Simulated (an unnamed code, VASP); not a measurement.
# Cross-check of MoS2 between VASP and the unnamed code

One calculation is typed for both programs; each brings its own data sets. How far apart do they land? The cell is taken from a series of runs on this material, whose earlier steps may have relaxed, scaled, displaced or heated it; both programs get it as it stands.

Method: plane waves, with VASP 6.6.1 beside it; PBE, in the unnamed code.

## Step 1: Starting point

Symmetry: P6_3/mmc, No. 194, hexagonal system. The conventional cell has a = 3.149 Å, b = 3.149 Å, c = 12.091 Å, α = 90.00°, β = 90.00°, γ = 120.00°. Mo has 6 S at 2.40 Å nearest. S has 3 Mo at 2.40 Å nearest. Farther neighbours and most contacts between anions are not listed.

## Step 2: VASP: single point, PBE

With cell and atoms fixed, the geometry can't cause a difference; cores, projectors, grids and the points listed under the comparison can.

Lines of VASP's logs that name or quote its potential files are left out.

INCAR

```
SYSTEM = MoS2
PREC = Accurate
ENCUT = 500
EDIFF = 1E-06
NELM = 120
ISMEAR = -1
SIGMA = 0.02
LREAL = .FALSE.
ALGO = Normal
GGA = PE
NBANDS = 32
LASPH = .TRUE.
LORBIT = 11
LWAVE = .FALSE.
LCHARG = .FALSE.
ISIF = 2
GGA_COMPAT = .FALSE.
EFERMI = MIDGAP
KPAR = 2
```

POSCAR

```
MoS2
1.0
    3.1491610477      0.0000000000      0.0000000000
   -1.5745805239      2.7272534679      0.0000000000
    0.0000000000      0.0000000000     12.0912228302
Mo S
2 4
Direct
    0.3333333334      0.6666666668      0.2500000000
    0.6666666668      0.3333333334      0.7500000000
    0.3333333334      0.6666666668      0.6205030208
    0.6666666668      0.3333333334      0.1205030208
    0.3333333334      0.6666666668      0.8794969792
    0.6666666668      0.3333333334      0.3794969792
```

KPOINTS

```
Automatic mesh
0
Gamma
12 12 2
0 0 0
```

Potentials, in the order of the species: Mo_sv and S (PBE family, release 64).

Launch:

```bash
> mpirun -np 2 vasp_std
```

Numbers of over 12 decimals in the logs are rounded to 6 here.

Output:

```text
[banner, memory and clock lines left out]
running    2 mpi-ranks, on    1 nodes
 distrk:  each k-point on    1 cores,    2 groups
 distr:  one band on    1 cores,    1 groups

 POSCAR found type information on POSCAR MoS
 POSCAR found :  2 types and       6 ions
 LDA part: xc-table for (Slater+PW92), standard interpolation
 POSCAR, INCAR and KPOINTS ok, starting setup
 FFT: planning ... GRIDC
 FFT: planning ... GRID_SOFT
 FFT: planning ... GRID
 WAVECAR not read
 entering main loop
       N       E                     dE             d eps       ncg     rms          rms(c)
DAV:   1     0.438267316099E+03    0.43827E+03   -0.29393E+04  2744   0.150E+03
DAV:   2    -0.227732222361E+02   -0.46104E+03   -0.44930E+03  2960   0.387E+02
DAV:   3    -0.459671598309E+02   -0.23194E+02   -0.23002E+02  3192   0.765E+01
DAV:   4    -0.464126034359E+02   -0.44544E+00   -0.44433E+00  2976   0.108E+01
DAV:   5    -0.464249854404E+02   -0.12382E-01   -0.12377E-01  3176   0.164E+00    0.348E+01
DAV:   6    -0.442995224771E+02    0.21255E+01   -0.19523E+01  2648   0.244E+01    0.133E+01
DAV:   7    -0.438938534393E+02    0.40567E+00   -0.88941E+00  2696   0.156E+01    0.832E+00
DAV:   8    -0.435411176592E+02    0.35274E+00   -0.14427E+00  3016   0.686E+00    0.302E+00
DAV:   9    -0.435542132409E+02   -0.13096E-01   -0.14232E-01  3240   0.185E+00    0.139E+00
DAV:  10    -0.435447529016E+02    0.94603E-02   -0.62768E-02  2920   0.144E+00    0.324E-01
DAV:  11    -0.435447888552E+02   -0.35954E-04   -0.24944E-03  3088   0.286E-01    0.195E-01
DAV:  12    -0.435446860133E+02    0.10284E-03   -0.48635E-04  3048   0.116E-01    0.810E-02
DAV:  13    -0.435446914680E+02   -0.54547E-05   -0.14013E-04  3256   0.617E-02    0.103E-02
DAV:  14    -0.435446937484E+02   -0.22804E-05   -0.10498E-05  2624   0.183E-02    0.154E-02
DAV:  15    -0.435446941920E+02   -0.44358E-06   -0.19616E-06  2528   0.830E-03
   1 F= -.43544694E+02 E0= -.43544694E+02  d E =-.414635E-10
```

From OUTCAR (step 2):

```text
ion  position               nearest neighbor table
   1  0.333  0.667  0.250-   4 2.40   6 2.40   4 2.40   6 2.40   4 2.40   6 2.40
   2  0.667  0.333  0.750-   3 2.40   5 2.40   3 2.40   5 2.40   3 2.40   5 2.40
   3  0.333  0.667  0.621-   2 2.40   2 2.40   2 2.40
   4  0.667  0.333  0.121-   1 2.40   1 2.40   1 2.40
   5  0.333  0.667  0.879-   2 2.40   2 2.40   2 2.40
   6  0.667  0.333  0.379-   1 2.40   1 2.40   1 2.40

  LATTYP: Found a hexagonal cell.
 ALAT       =     3.1491610477
 C/A-ratio  =     3.8395060294

 Subroutine GETGRP returns: Found 24 space group operations
 (whereof 12 operations were pure point group operations)

The static configuration has the point symmetry D_3d.
 The point group associated with its full space group is D_6h.

 Found     38 irreducible k-points:

   k-points           NKPTS =     38   k-points in BZ     NKDIM =     38   number of bands    NBANDS=     32

   dimension x,y,z NGX =    24 NGY =   24 NGZ =   90
   dimension x,y,z NGXF=    48 NGYF=   48 NGZF=  180

   ENCUT  =  500.0 eV  36.75 Ry    6.06 a.u.   5.74  5.74 22.05*2*pi/ulx,y,z

   NELECT =      52.0000    total number of electrons

 k-points in reciprocal lattice and weights: Automatic mesh
   0.00000000  0.00000000  0.00000000       0.003
   0.08333333  0.00000000  0.00000000       0.021
   0.16666667  0.00000000  0.00000000       0.021
   0.25000000 -0.00000000  0.00000000       0.021
   0.33333333 -0.00000000  0.00000000       0.021
   0.41666667 -0.00000000  0.00000000       0.021
   0.50000000 -0.00000000  0.00000000       0.010
   0.08333333  0.08333333  0.00000000       0.021
   0.16666667  0.08333333  0.00000000       0.042
[...]
0.33333333  0.25000000  0.50000000       0.042
   0.33333333  0.33333333  0.50000000       0.007

 average (electrostatic) potential at core
       1 -74.3211       2 -74.3211       3 -84.0810       4 -84.0810       5 -84.0810
       6 -84.0810

 E-fermi :   8.3469

 k-point     1 :       0.0000    0.0000    0.0000
  band No.  band energies     occupation
    ...
     22       5.7992      2.00000
     23       5.7992      2.00000
     24       6.6738      2.00000
     25       6.8386      2.00000
     26       7.9465      2.00000
     27      10.0409      0.00000
     28      10.0410      0.00000
     29      10.0767      0.00000
     30      10.0768      0.00000
     31      10.1802      0.00000
    ...

 k-point     2 :       0.0833    0.0000    0.0000
  band No.  band energies     occupation
    ...
     22       5.6318      2.00000
     23       5.8646      2.00000
     24       6.6897      2.00000
     25       6.9516      2.00000
     26       7.7198      2.00000
     27       9.9329      0.00000
     28       9.9751      0.00000
     29      10.0330      0.00000
     30      10.0470      0.00000
     31      10.1232      0.00000
    ...

 k-point     3 :       0.1667    0.0000    0.0000
  band No.  band energies     occupation
    ...
     22       5.2376      2.00000
     23       5.8308      2.00000
     24       6.6607      2.00000
     25       6.7788      2.00000
     26       7.1081      2.00000
     27       9.4173      0.00000
     28       9.7563      0.00000
     29       9.8166      0.00000
     30      10.0156      0.00000
     31      10.0372      0.00000
    ...

  Total        2.6260178      2.6260178      2.5974529     -0.0000000      0.0000000      0.0000000
  in kB       40.5151690     40.5151690     40.0744594     -0.0000000      0.0000000      0.0000000
  external PRESSURE =      40.3682658 kB  Pullay stress =       0.0000000 kB

  energy-cutoff  :      500.00
  volume of cell :      103.85
      direct lattice vectors                 reciprocal lattice vectors
     3.149161048  0.000000000  0.000000000     0.317544890  0.183334628  0.000000000
    -1.574580524  2.727253468  0.000000000     0.000000000  0.366669256  0.000000000
     0.000000000  0.000000000 12.091222830     0.000000000  0.000000000  0.082704621

 POSITION                                       TOTAL-FORCE (eV/Angst)
 -----------------------------------------------------------------------------------
     -0.00000      1.81817      3.02281        -0.000000      0.000000     -0.000000
      1.57458      0.90908      9.06842         0.000000     -0.000000     -0.000000
     -0.00000      1.81817      7.50264         0.000000      0.000000      0.016930
      1.57458      0.90908      1.45703         0.000000      0.000000      0.016930
     -0.00000      1.81817     10.63419         0.000000      0.000000     -0.016930
      1.57458      0.90908      4.58858         0.000000      0.000000     -0.016930
 -----------------------------------------------------------------------------------
    total drift:                               -0.000000     -0.000001      0.000000

  FREE ENERGIE OF THE ION-ELECTRON SYSTEM (eV)
  ---------------------------------------------------
  free  energy   TOTEN  =       -43.5446941920 eV

  energy  without entropy=      -43.5446941919  energy(sigma->0) =      -43.54469419

 total charge
# of ion       s       p       d       tot
------------------------------------------
    1        2.294   6.225   3.965  12.484
    2        2.294   6.225   3.965  12.484
    3        1.366   2.343   0.000   3.709
    4        1.366   2.343   0.000   3.709
    5        1.366   2.343   0.000   3.709
    6        1.366   2.343   0.000   3.709
--------------------------------------------------
tot         10.050  21.823   7.930  39.804

[... 3 further parts left out ...]
```

This run has no spin polarisation, so a moment on Mo, if there is one, isn't seen.

## Step 3: unnamed code: single point, PBE

The unnamed code runs on its default PAW (the set named soft_2) files.

The same cell, functional, mesh and smearing now go to the unnamed code, which takes its cutoff from its data sets.

input.yaml

```yaml
crystal:
  lattice:
    - [3.1491610477, 0.0, 0.0]
    - [-1.5745805239, 2.7272534679, 0.0]
    - [0.0, 0.0, 12.0912228302]
  atoms:
    - { symbol: Mo, position: [0.3333333333, 0.6666666667, 0.25] }
    - { symbol: Mo, position: [0.6666666667, 0.3333333333, 0.75] }
    - { symbol: S, position: [0.3333333333, 0.6666666667, 0.6205030208] }
    - { symbol: S, position: [0.6666666667, 0.3333333333, 0.1205030208] }
    - { symbol: S, position: [0.3333333333, 0.6666666667, 0.8794969792] }
    - { symbol: S, position: [0.6666666667, 0.3333333333, 0.3794969792] }
kpoints:
  mp_grid: { grid: [12, 12, 2] }
  band_path:
    path:
      - [[0.0, 0.0, 0.0], [0.5, 0.0, 0.0], [0.33333333, 0.33333333, 0.0], [0.0, 0.0, 0.0], [0.0, 0.0, 0.5], [0.5, 0.0, 0.5], [0.33333333, 0.33333333, 0.5], [0.0, 0.0, 0.5]]
      - [[0.5, 0.0, 0.5], [0.5, 0.0, 0.0]]
      - [[0.33333333, 0.33333333, 0.5], [0.33333333, 0.33333333, 0.0]]
    npoints: 10
hamiltonian:
  xc: pbe
scf:
  occupations: { method: fermi_dirac, width: 0.02 }
  n_extra_bands: 6
output:
  eigenvalues: true
  forces: true
  stress: true
```

Launch:

```bash
> dft run input.yaml --threads 3 --pin off --max-ram 64512MiB --backend cuda --devices 1 --max-vram 24GiB --events-out ev --progress --plain --runs-dir out
```

Output:

```text
scf.n_extra_bands = 6 over 26 filled bands (N_el = 52.0): the run solves 32 bands
GPUs: using 1 of 1 available (devices: 1).
Engine: dft, x86_64-unknown-linux-gnu
Pseudopotentials: kind: paw
Pseudopotential: Mo, paw, valence charge 14, recommended cutoff 420 eV (normal), Mo.paw
Pseudopotential: S, paw, valence charge 6, recommended cutoff 420 eV (normal), S.paw
Functional definition: PBE
  parameter kappa = 0.804
  parameter beta = 0.066725
  exchange = pbe_x(kappa = kappa, mu = beta*pi^2/3)
  correlation = pbe_c(beta = beta)
device memory: the entry about to start is reckoned to put 2.6 GiB on a device that reports 20.2 GiB free
GPU FFT provider: cuFFT
GPU libraries: cuBLAS 13.8.2, cuFFT 12.4.0, cuSOLVER 12.3.4
Crystal: 6 atoms, lattice volume = 103.846 Å³
Basis set: ecut = 420 eV, 2009 PW (Γ), exchange–correlation on 48×48×162 points (8 copies of the dense FFT grid, shifted against one another)
Bands: 32, of which v1, the nominal top of the filled ones, is band 26 counted from 1 (25 counted from 0)
Symmetry: 24 space group operations
Space group: P63/mmc (ITA 194), of the structure as read, at distance tolerance 4.7e-5 Å
k-points: 38 of 288
Non-local potential: Mo, projectors of the file, l = 0: 3, l = 1: 2, l = 2: 2, l = 3: 1
Non-local potential: S, projectors of the file, l = 0: 2, l = 1: 2, l = 2: 2
PAW form: soft (Blöchl's): semilocal exchange-correlation on the pseudo side does not see the compensation charge
PAW one-centre angular grid: Mo, 590 points (default); XC on 64 Gauss nodes
PAW one-centre angular grid: S, 110 points (default); XC on 64 Gauss nodes
Initial density: superposition of atomic densities (neutral atoms: chi_scale 0, normalization atom), corrected by the library's trained network
Initial wavefunctions: pseudopotential atomic-orbital guess
GPU buffer pool allocated for 46656 grid points (all kernels)
GPU transforms: local potential and band sums: pruned to the plane-wave sphere, on 24×24×81
Functional: x = pbe(κ = 0.804, μ = 0.219515), c = pbe(β = 0.066725)
SCF iter   1: F=—  HF=-13525.458990 eV  |F-HF|=—  |Δ(HF+E_count)|=         —  Δρ=5.67e-3  dr2=9.15e-3  ethr=1.77e-3  ⟨swp⟩=7.4  Hψ=5538  notcnv=0
preconditioner: auto → Resta (q_TF=auto, 2.431 Å⁻¹)  ε∞=8.8  [insulator: Δε(μ)=0.789 eV  Ē_g=7.836 eV  σ=0.020 eV  W_gap=1.00  n_scr=26 (ndim 8)  ℏωp=21.9 eV  f_vac=0.010  D(μ)=0.00/eV (n_scr^D=0)  ε∞_Penn≈8.8]
SCF iter   2: F=—  HF=-13525.467325 eV  |F-HF|=—  |Δ(HF+E_count)|=   8.34e-3  Δρ=3.24e-3  dr2=2.76e-3  ethr=1.76e-5  ⟨swp⟩=2.0  Hψ=2411  notcnv=0  defer=19
SCF iter   3: F=—  HF=-13525.471970 eV  |F-HF|=—  |Δ(HF+E_count)|=   4.65e-3  Δρ=2.00e-4  dr2=5.85e-5  ethr=5.30e-6  ⟨swp⟩=2.0  Hψ=1974  notcnv=0  defer=19
SCF iter   4: F=—  HF=-13525.472104 eV  |F-HF|=—  |Δ(HF+E_count)|=   1.34e-4  Δρ=7.79e-5  dr2=7.92e-6  ethr=1.12e-7  ⟨swp⟩=2.7  Hψ=2172  notcnv=0  defer=19
SCF iter   5: F=—  HF=-13525.472107 eV  |F-HF|=—  |Δ(HF+E_count)|=   2.95e-6  Δρ=1.31e-5  dr2=1.52e-7  ethr=1.52e-8  ⟨swp⟩=2.0  Hψ=1724  notcnv=0  defer=19
SCF iter   6: F=-13525.472107 eV  HF=-13525.472107 eV  |F-HF|=3.01e-9  |Δ(HF+E_count)|=   9.70e-8  Δρ=3.46e-6  dr2=1.46e-8  ethr=1.92e-10  ⟨swp⟩=6.5  Hψ=4883  notcnv=0
SCF 1 converged in 6 iterations: F = -13525.472107 eV  dr2 = 1.46e-8
  greatest PAW one-centre occupation: 0.998 electrons in one spin orbital (limit 2), on the Mo atom at site 1 (counted from 0), in its partial waves of l = 0
device memory: the entry about to start is reckoned to put 3.9 GiB on a device that reports 20.1 GiB free
NSCF: frozen V_eff on 93 k-points, pencils in batches of 32, up to order 144
SCF converged after 6 iterations
Free energy (F): -13525.472107 eV
Harris-Foulkes:  -13525.472107 eV  (|F-HF|=3.01e-9)
Internal energy: -13525.472107 eV  (E = F + TS)
E sigma→0 (E₀):  -13525.472107 eV
Fermi energy:    11.844619 eV
--- Per-component energies (eV) ---
  E_band       = -286.771982
  E_kinetic    = 1314.487749
  E_local      = -3761.842573  (includes V_loc(G=0)·N_el)
  E_nonlocal   = 398.553176
  E_hartree    = 1440.179964
  E_xc         = -758.068332
  E_vxc        = -811.478754  (∫ρ·V_xc dr)
  E_paw        = -8803.191646  (= ΣΔE_a)
  E_vpaw       = -306.847387  (= ΣTr[D̂ρ^β])
  E_aug_tail   = 0.000084  (compensation charges beyond the density's cutoff)
  E_ewald      = -3355.590528
  E_smearing   = -0.000000  (= −TS)
  E_closure    = 0.000000  (closes the sum)
  Σ components = -13525.472107   (vs F -13525.472107, Δ=0.00e0)
--- Forces (eV/Å), atoms counted from 1 ---
  atom   1  Mo    -0.00000000     0.00000000     0.00000000
  atom   2  Mo     0.00000000     0.00000000    -0.00000000
  atom   3  S      0.00000000     0.00000000     0.00345374
  atom   4  S     -0.00000000    -0.00000000     0.00345374
  atom   5  S      0.00000000     0.00000000    -0.00345374
  atom   6  S     -0.00000000    -0.00000000    -0.00345374
  max |Σ_I F_I| component: 3.70e-17 eV/Å
--- Stress (GPa, compression-positive) ---
        4.178056       0.000000       0.000000
       -0.000000       4.178056       0.000000
        0.000000       0.000000       4.202508
  P = ⅓ Tr σ = 4.1862 GPa (41.862 kbar)
--- Band table (eV; the first three rows and the last of 38) ---
  k-point 0: bands = [... 22 lower, 9.3073, 10.1851, 10.3618, 11.4701, 13.5512, 13.5512, 13.5866, 13.5866, ... 2 higher]
  k-point 1: bands = [... 22 lower, 9.2768, 9.2768, 11.2031, 11.2031, 13.5547, 13.5547, 13.5547, 13.5547, ... 2 higher]
  k-point 2: bands = [... 22 lower, 9.3739, 10.2013, 10.4760, 11.2429, 13.4412, 13.4812, 13.5441, 13.5587, ... 2 higher]
  k-point 37: bands = [... 22 lower, 8.4996, 8.4996, 10.7116, 10.7116, 12.5292, 12.5292, 13.6845, 13.6845, ... 2 higher]
```

The job ended after 6.2 s (1 × NVIDIA H100 80GB HBM3 (shared by up to 3 runs) with 3 threads of AMD EPYC 7R13 (Zen 3), shared host).

Reading the cycles: dr2 is the Hartree energy of the density residual (eV), the measure of convergence; HF is the Harris–Foulkes estimate of the energy, which meets the free energy F at convergence.

## Step 4: Comparison

Known differences besides the potentials themselves: the cutoff is 420 eV in the unnamed code and 500 eV in VASP. Total energies have different zeros and are not compared.

Compared:

| quantity | unnamed code | VASP | difference |
| --- | --- | --- | --- |
| pressure (GPa) | 4.19 | 4.04 | +0.15 |
| gap on the k mesh (eV) | 0.785 | 0.801 | -0.016 |

The largest component of a force difference here is 13 meV/Å. A gap on the mesh is an upper bound, since the band edges may lie between its points.

## Step 5: Outcome

```yaml
difference_in_gap_on_the_k_mesh_single_point_pbe: -0.016 eV
r_m_s_force_difference_single_point_pbe: 6.3 meV/Å
```

**Reading.** The r.m.s. force difference is 6.3 meV/Å (single point, PBE), within the 12 meV/Å picked in this series as the mark of a large difference. How closely two codes agree says nothing of how well the functional describes the real material.

[Lines on the potential files, build, host, timing and source positions are cut from VASP's logs without a mark.]

[Logs are printed without paths, hosts, clocks, repeated set-up lines and the standing remarks that a program may print on its own settings, such as how far it seeks lower states.]

[Hosts, paths, dates, database ids (printed as entryN), source tags and the programs' standing remarks are cut or masked in the printed files.]

[VASP runs that did not converge can be left out without a line of their own.]
